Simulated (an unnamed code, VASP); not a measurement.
# Cross-check of Ra between VASP and the unnamed code

Aim: how closely do two programs agree when they are given the same cell, functional and k mesh?

Program: the unnamed code. Level of theory: plane waves, with VASP 6.6.1 beside it; single point at PBE. Results are calculated unless marked as measured.

### 1. Set-up

The structure is cubic, space group Im-3m (No. 229). Conventional cell: a = 5.148 Å, b = 5.148 Å, c = 5.148 Å, α = 90.00°, β = 90.00°, γ = 90.00°. Nearest to Ra lie 8 Ra at 4.46 Å.

As a file:

```cif
data_structure
_symmetry_space_group_name_H-M 'P 1'
_symmetry_Int_Tables_number 1
_cell_length_a 4.4583
_cell_length_b 4.4583
_cell_length_c 4.4583
_cell_angle_alpha 109.471
_cell_angle_beta 109.471
_cell_angle_gamma 109.471
_cell_volume 68.22
loop_
_atom_site_label
_atom_site_type_symbol
_atom_site_fract_x
_atom_site_fract_y
_atom_site_fract_z
_atom_site_occupancy
Ra1 Ra 0.00000 0.00000 0.00000 1
```

### 2. The unnamed code: single point, PBE

The unnamed code runs on its default PAW (the set named soft_2) files.

With cell and atoms fixed, the geometry can't cause a difference; cores, projectors, grids and the points listed under the comparison can.

Contents of input.yaml:

```yaml
crystal:
  lattice:
    - [-2.574, 2.574, 2.574]
    - [2.574, -2.574, 2.574]
    - [2.574, 2.574, -2.574]
  atoms:
    - { symbol: Ra, position: [0.0, 0.0, 0.0] }
hamiltonian:
  xc: pbe
  pseudopotentials: { kind: paw }
kpoints:
  mp_grid: { grid: [5, 5, 5] }
scf:
  occupations: { method: fermi_dirac, width: 0.05 }
  n_extra_bands: 4
output:
  forces: true
  stress: true
  eigenvalues: true
```

Started as:

```
> dft run input.yaml --threads 2 --pin off --max-ram 4608MiB --backend cpu --events-out ev --progress --plain --runs-dir out
```

Numbers of over 12 decimals in the logs are rounded to 6 here.

Output:

```text
scf.n_extra_bands = 4 over 10 filled bands (N_el = 20.0): the run solves 14 bands
Engine: dft, aarch64-unknown-linux-gnu
Pseudopotentials: kind: paw
Pseudopotential: Ra, paw, valence charge 20, recommended cutoff 540 eV (normal), Ra.paw
Functional definition: PBE
  parameter kappa = 0.804
  parameter beta = 0.066725
  exchange = pbe_x(kappa = kappa, mu = beta*pi^2/3)
  correlation = pbe_c(beta = beta)
Crystal: 1 atoms, lattice volume = 68.216 Å³
Basis set: ecut = 540 eV, 1961 PW (Γ), exchange–correlation on 80×80×80 points (8 copies of the dense FFT grid, shifted against one another)
Bands: 14, of which v1, the nominal top of the filled ones, is band 10 counted from 1 (9 counted from 0)
Symmetry: 48 space group operations
Space group: Im-3m (ITA 229), of the structure as read, at distance tolerance 4.1e-5 Å
k-points: 10 of 125
Non-local potential: Ra, projectors of the file, l = 0: 3, l = 1: 3, l = 2: 3, l = 3: 3
PAW form: soft (Blöchl's): semilocal exchange-correlation on the pseudo side does not see the compensation charge
PAW one-centre angular grid: Ra, 590 points (default); XC on 64 Gauss nodes
Initial density: superposition of atomic densities (chi_scale 0.1, normalization cell)
Initial wavefunctions: pseudopotential atomic-orbital guess
Functional: x = pbe(κ = 0.804, μ = 0.219515), c = pbe(β = 0.066725)
SCF iter   1: F=—  HF=-15358.197863 eV  |F-HF|=—  |Δ(HF+E_count)|=         —  Δρ=5.02e-3  dr2=2.39e-2  ethr=3.10e-3  ⟨swp⟩=6.8  Hψ=964  notcnv=0
preconditioner: auto → none  [insulator: Δε(μ)=0.404 eV  Ē_g=11.937 eV  σ=0.050 eV  W_gap=0.54  n_scr=12 (ndim 8)  ℏωp=12.7 eV  f_vac=0.000  D(μ)=1.87/eV (n_scr^D=12)  ε∞_Penn≈2.1]
SCF iter   2: F=—  HF=-15358.194081 eV  |F-HF|=—  |Δ(HF+E_count)|=   3.78e-3  Δρ=2.11e-3  dr2=2.31e-3  ethr=1.19e-4  ⟨swp⟩=3.4  Hψ=359  notcnv=0
SCF iter   3: F=—  HF=-15358.195409 eV  |F-HF|=—  |Δ(HF+E_count)|=   1.33e-3  Δρ=7.11e-4  dr2=2.75e-4  ethr=1.15e-5  ⟨swp⟩=2.0  Hψ=162  notcnv=0
SCF iter   4: F=—  HF=-15358.195664 eV  |F-HF|=—  |Δ(HF+E_count)|=   2.55e-4  Δρ=3.83e-5  dr2=1.21e-6  ethr=1.38e-6  ⟨swp⟩=2.0  Hψ=182  notcnv=0
SCF iter   5: F=—  HF=-15358.195660 eV  |F-HF|=—  |Δ(HF+E_count)|=   4.67e-6  Δρ=5.44e-6  dr2=1.26e-8  ethr=5.00e-10  ⟨swp⟩=8.7  Hψ=883  notcnv=0
SCF iter   6: F=-15358.195660 eV  HF=-15358.195660 eV  |F-HF|=5.28e-11  |Δ(HF+E_count)|=   1.07e-9  Δρ=4.85e-7  dr2=1.35e-10  ethr=6.28e-11  ⟨swp⟩=2.0  Hψ=473  notcnv=0
SCF 1 converged in 6 iterations: F = -15358.195660 eV  dr2 = 1.35e-10
  greatest PAW one-centre occupation: 0.994 electrons in one spin orbital (limit 2), on the Ra atom at site 0 (counted from 0), in its partial waves of l = 2
SCF converged after 6 iterations
Free energy (F): -15358.195660 eV
Harris-Foulkes:  -15358.195660 eV  (|F-HF|=5.28e-11)
Internal energy: -15358.182481 eV  (E = F + TS)
E sigma→0 (E₀):  -15358.189070 eV
Entropy (-TS):   -0.013179 eV (-13.179 meV/atom)
Fermi energy:    7.698727 eV
--- Per-component energies (eV) ---
  E_band       = -636.582363
  E_kinetic    = 323.188439
  E_local      = -3380.878333  (includes V_loc(G=0)·N_el)
  E_nonlocal   = 485.321989
  E_hartree    = 1275.226727
  E_xc         = -596.945144
  E_vxc        = -192.834014  (∫ρ·V_xc dr)
  E_paw        = -11428.212364  (= ΣΔE_a)
  E_vpaw       = -421.834159  (= ΣTr[D̂ρ^β])
  E_aug_tail   = 0.000878  (compensation charges beyond the density's cutoff)
  E_ewald      = -2035.884673
  E_smearing   = -0.013179  (= −TS)
  E_closure    = 0.000000  (closes the sum)
  Σ components = -15358.195660   (vs F -15358.195660, Δ=0.00e0)
--- Forces (eV/Å), atoms counted from 1 ---
  atom   1  Ra    -0.00000000     0.00000000    -0.00000000
  max |Σ_I F_I| component: 2.34e-31 eV/Å
--- Stress (GPa, compression-positive) ---
        0.274197       0.000000      -0.000000
        0.000000       0.274197       0.000000
       -0.000000       0.000000       0.274197
  P = ⅓ Tr σ = 0.2742 GPa (2.742 kbar)
--- Band table (eV; the first three rows and the last of 10) ---
  k-point 0: bands = [... 6 lower, -4.7498, -4.7498, -4.7498, 4.4008, 9.6930, 9.6930, 9.6930, 11.2078]
  k-point 1: bands = [... 6 lower, -4.9749, -4.8181, -4.7517, 5.1711, 9.0495, 9.0924, 10.4408, 10.7783]
  k-point 2: bands = [... 6 lower, -5.3013, -4.9249, -4.7549, 6.3546, 8.4880, 8.7726, 11.1952, 11.3610]
  k-point 9: bands = [... 6 lower, -5.1674, -5.1251, -5.1251, 7.2662, 7.3024, 10.6324, 10.7351, 10.7351]
```

Wall time 0.62 s (2 threads of Arm Neoverse V2, shared host); peak memory 0.38 GiB; 1.1 s of CPU time.

The run ends at a pressure of 0.27 GPa.

### 3. VASP: single point, PBE

The same cell, functional, mesh and smearing now go to VASP, with its own data sets and cutoff.

Lines of VASP's logs that name or quote its potential files are left out.

Contents of INCAR:

```
SYSTEM = Ra
PREC = Accurate
ENCUT = 400
EDIFF = 1E-06
NELM = 100
ISMEAR = -1
SIGMA = 0.05
LREAL = .FALSE.
ALGO = Normal
GGA = PE
NBANDS = 11
LORBIT = 11
LWAVE = .FALSE.
LCHARG = .TRUE.
ISIF = 2
LELF = .TRUE.
LVHAR = .TRUE.
```

Contents of POSCAR:

```
Ra
1.0
   -2.5740000000      2.5740000000      2.5740000000
    2.5740000000     -2.5740000000      2.5740000000
    2.5740000000      2.5740000000     -2.5740000000
Ra
1
Direct
    0.0000000000      0.0000000000      0.0000000000
```

Contents of KPOINTS:

```
Automatic mesh
0
Gamma
5 5 5
0 0 0
```

PAW data sets: Ra_sv (PBE family, release 64).

Started as:

```
> mpirun -np 2 vasp_std
```

Output:

```text
[banner, memory and clock lines left out]
running    2 mpi-ranks, on    1 nodes
 distrk:  each k-point on    2 cores,    1 groups
 distr:  one band on    1 cores,    2 groups

 POSCAR found type information on POSCAR Ra
 POSCAR found :  1 types and       1 ions
 LDA part: xc-table for (Slater+PW92), standard interpolation
|                                                                             |
|           W    W    AA    RRRRR   N    N  II  N    N   GGGG   !!!           |
|           W    W   A  A   R    R  NN   N  II  NN   N  G    G  !!!           |
|           W    W  A    A  R    R  N N  N  II  N N  N  G       !!!           |
|           W WW W  AAAAAA  RRRRR   N  N N  II  N  N N  G  GGG   !            |
|           WW  WW  A    A  R   R   N   NN  II  N   NN  G    G                |
|           W    W  A    A  R    R  N    N  II  N    N   GGGG   !!!           |
|                                                                             |
|     The number of bands has been changed from the values supplied in        |
|     The orbitals not found in the WAVECAR file will be initialized with     |
|     random numbers, which is usually adequate. For correlated               |
|     calculations, however, you should redo the groundstate calculation.     |
|     I found NBANDS = 11. Now, NBANDS = 12.                                  |
|                                                                             |

 POSCAR, INCAR and KPOINTS ok, starting setup
 FFT: planning ... GRIDC
 FFT: planning ... GRID_SOFT
 FFT: planning ... GRID
 WAVECAR not read
 entering main loop
       N       E                     dE             d eps       ncg     rms          rms(c)
DAV:   1     0.566685032442E+02    0.56669E+02   -0.31700E+03   240   0.527E+02
DAV:   2     0.357249644919E+01   -0.53096E+02   -0.51929E+02   268   0.136E+02
DAV:   3    -0.118610279590E+01   -0.47586E+01   -0.47450E+01   324   0.404E+01
DAV:   4    -0.132772895633E+01   -0.14163E+00   -0.14155E+00   380   0.877E+00
DAV:   5    -0.133738284707E+01   -0.96539E-02   -0.96536E-02   368   0.159E+00    0.584E+00
DAV:   6    -0.133738204359E+01    0.80349E-06   -0.32538E-03   332   0.334E-01    0.361E+00
DAV:   7    -0.133766292959E+01   -0.28089E-03   -0.71320E-03   296   0.449E-01    0.147E-01
DAV:   8    -0.133779558454E+01   -0.13265E-03   -0.42611E-04   352   0.142E-01    0.585E-02
DAV:   9    -0.133779606543E+01   -0.48089E-06   -0.22719E-05   352   0.272E-02    0.194E-02
DAV:  10    -0.133779393300E+01    0.21324E-05   -0.95526E-07   296   0.697E-03    0.159E-02
DAV:  11    -0.133779442436E+01   -0.49136E-06   -0.67862E-07   244   0.471E-03
   1 F= -.13377944E+01 E0= -.13312095E+01  d E =-.131699E-01
```

Parts of OUTCAR (step 3):

```text
ion  position               nearest neighbor table
   1  0.000  0.000  0.000-

  LATTYP: Found a body centered cubic cell.
 ALAT       =     5.1480000000

 Subroutine GETGRP returns: Found 48 space group operations
 (whereof 48 operations were pure point group operations)

The static configuration has the point symmetry O_h .

 Found     10 irreducible k-points:

   k-points           NKPTS =     10   k-points in BZ     NKDIM =     10   number of bands    NBANDS=     12

   dimension x,y,z NGX =    30 NGY =   30 NGZ =   30
   dimension x,y,z NGXF=    60 NGYF=   60 NGZF=   60

   ENCUT  =  400.0 eV  29.40 Ry    5.42 a.u.   7.27  7.27  7.27*2*pi/ulx,y,z

   NELECT =      10.0000    total number of electrons

 k-points in reciprocal lattice and weights: Automatic mesh
   0.00000000  0.00000000  0.00000000       0.008
   0.20000000  0.00000000  0.00000000       0.096
   0.40000000  0.00000000  0.00000000       0.096
   0.20000000  0.20000000  0.00000000       0.192
   0.40000000  0.20000000  0.00000000       0.192
   0.20000000  0.20000000  0.20000000       0.064
  -0.20000000  0.20000000  0.20000000       0.048
  -0.40000000  0.40000000  0.20000000       0.192
  -0.40000000 -0.40000000  0.20000000       0.064
  -0.40000000  0.40000000  0.40000000       0.048

 average (electrostatic) potential at core
       1 -59.1126

 E-fermi :   2.9690

 k-point     1 :       0.0000    0.0000    0.0000
  band No.  band energies     occupation
      1     -28.0445      2.00000
      2      -9.4983      2.00000
      3      -9.4983      2.00000
      4      -9.4983      2.00000
      5      -0.3300      2.00000
      6       4.9664      0.00000
      7       4.9664      0.00000
      8       4.9664      0.00000
      9       6.4805      0.00000
     10       6.4805      0.00000
    ...

 k-point     2 :       0.2000    0.0000    0.0000
  band No.  band energies     occupation
      1     -28.0343      2.00000
      2      -9.7219      2.00000
      3      -9.5661      2.00000
      4      -9.5001      2.00000
      5       0.4391      2.00000
      6       4.3230      0.00000
      7       4.3663      0.00000
      8       5.7141      0.00000
      9       6.0521      0.00000
     10       6.2493      0.00000
    ...

 k-point     3 :       0.4000    0.0000    0.0000
  band No.  band energies     occupation
      1     -28.0180      2.00000
      2     -10.0465      2.00000
      3      -9.6724      2.00000
      4      -9.5032      2.00000
      5       1.6250      2.00000
      6       3.7618      0.00000
      7       4.0388      0.00000
      8       6.4663      0.00000
      9       6.6387      0.00000
     10       7.7301      0.00000
    ...

  Total        0.0864733      0.0864733      0.0864733      0.0000000     -0.0000000      0.0000000
  in kB        2.0309866      2.0309866      2.0309866      0.0000000     -0.0000000      0.0000000
  external PRESSURE =       2.0309866 kB  Pullay stress =       0.0000000 kB

  energy-cutoff  :      400.00
  volume of cell :       68.22
      direct lattice vectors                 reciprocal lattice vectors
    -2.574000000  2.574000000  2.574000000     0.000000000  0.194250194  0.194250194
     2.574000000 -2.574000000  2.574000000     0.194250194  0.000000000  0.194250194
     2.574000000  2.574000000 -2.574000000     0.194250194  0.194250194  0.000000000

 POSITION                                       TOTAL-FORCE (eV/Angst)
 -----------------------------------------------------------------------------------
      0.00000      0.00000      0.00000         0.000000     -0.000000      0.000000
 -----------------------------------------------------------------------------------
    total drift:                               -0.000000     -0.000000      0.000000

  FREE ENERGIE OF THE ION-ELECTRON SYSTEM (eV)
  ---------------------------------------------------
  free  energy   TOTEN  =        -1.3377944244 eV

  energy  without entropy=       -1.3246244960  energy(sigma->0) =       -1.33120946

 total charge
# of ion       s       p       d       f       tot
--------------------------------------------------
    1        2.045   5.229   0.172   0.003   7.449

[... 3 further parts left out ...]
```

The run ends at a pressure of 0.20 GPa.

### 4. Differences

Known differences besides the potentials themselves: the data sets hold 20 valence electrons in the unnamed code (default PAW (the set named soft_2) files) and 10 in VASP; the cutoff is 540 eV in the unnamed code and 400 eV in VASP; VASP leaves aspherical gradient terms in its spheres out (LASPH is not set), the unnamed code keeps them. Total energies have different zeros and are not compared.

Both answers:

| quantity | unnamed code | VASP | difference |
| --- | --- | --- | --- |
| pressure (GPa) | 0.27 | 0.20 | +0.07 |

### 5. What came out

| Property | Result |
| --- | --- |
| difference in pressure (single point, PBE) | 0.071 GPa |

What this shows: The difference in pressure is 0.071 GPa (single point, PBE), within the 1 GPa picked in this series as the mark of a large difference. How closely two codes agree says nothing of how well the functional describes the real material.

[Lines on the potential files, build, host, timing and source positions are cut from VASP's logs without a mark.]

[Logs are printed without paths, hosts, clocks, repeated set-up lines and the standing remarks that a program may print on its own settings, such as how far it seeks lower states.]

[Hosts, paths, dates, database ids (printed as entryN), source tags and the programs' standing remarks are cut or masked in the printed files.]
